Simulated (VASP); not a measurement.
Crystal: MnCrAs.

```xyz
6
Lattice="3.5780 0.0000 0.0000 0.0000 3.5780 0.0000 0.0000 0.0000 6.1263" Properties=species:S:1:pos:R:3 pbc="T T T"
As    1.7890    0.0000    4.4603
As    0.0000    1.7890    1.6660
Mn    1.7890    1.7890    0.0000
Mn    0.0000    0.0000    0.0000
Cr    1.7890    0.0000    2.0505
Cr    0.0000    1.7890    4.0757
```

The cell comes from a database or a generator and needn't be the stable form of this composition.

| Property | Result |
| --- | --- |
| Program | VASP 6.6.1 |
| Task | relaxation of cell and atoms |
| Functional | vdW-DF |
| Potentials or basis | VASP PAW PBE potentials, release 64 (As, Mn_pv, Cr_pv) |
| Cutoff | 600 eV |
| k mesh | 6 × 6 × 4 |
| Occupations | fermi-dirac, width 0.05 eV |
| Spin | collinear spin, ferromagnetic start |
| Starting moments | [0.0, 0.0, 4.0, 4.0, 3.0, 3.0] μB |

At the start: pressure 7.5 GPa; volume 13.07 Å³/atom.

Question: Where does the relaxation end?

Answer: Over 12 steps the energy falls by 48.5 meV/atom and the volume is 14.43 Å³/atom (+10.4 %); space group P4/nmm (No. 129, to 0.05 Å); moment 9.72 μB per cell.

The path:
| step | energy change (eV) | largest force (eV/Å) | pressure (GPa) | volume (Å³) |
| --- | --- | --- | --- | --- |
| 1 | 0.0000 | 0.2235 | 7.52 | 78.43 |
| 2 | -0.1525 | 0.6000 | -1.52 | 85.60 |
| 3 | -0.1580 | 0.5993 | -0.12 | 84.57 |
| 4 | -0.1940 | 0.4655 | -1.33 | 85.59 |
| 5 | -0.2241 | 0.2553 | -1.88 | 87.19 |
| 6 | -0.2105 | 0.3679 | -2.84 | 90.46 |
| 7 | -0.2345 | 0.1948 | -1.78 | 88.19 |
| 8 | -0.2675 | 0.0537 | -1.21 | 87.71 |
| 9 | -0.2872 | 0.1717 | -0.21 | 86.98 |
| 10 | -0.2897 | 0.1094 | -0.12 | 86.83 |
| 11 | -0.2911 | 0.0246 | 0.13 | 86.50 |
| 12 | -0.2913 | 0.0120 | 0.08 | 86.57 |

Final structure:
```
CELL_PARAMETERS angstrom
3.62669 0.00000 0.00000
0.00000 3.62669 0.00000
0.00000 0.00000 6.58213
ATOMIC_POSITIONS crystal
As 0.50000 0.00000 0.73676
As 0.00000 0.50000 0.26324
Mn 0.50000 0.50000 0.00000
Mn 0.00000 0.00000 0.00000
Cr 0.50000 0.00000 0.35852
Cr 0.00000 0.50000 0.64148
```

Caveat: the PAW data sets were made with another functional, which shifts forces and pressure a little; only a ferromagnetic start was run, and an antiferromagnetic order may lie lower in energy.

The vdW-DF cell relaxation behind this (6 atoms in its input) needed 37 min (wall time) on one MPI rank of AMD EPYC 9R14 (Zen 4). Command: `mpirun -np 1 vasp_std > vasp.out`. The host was shared with other jobs.
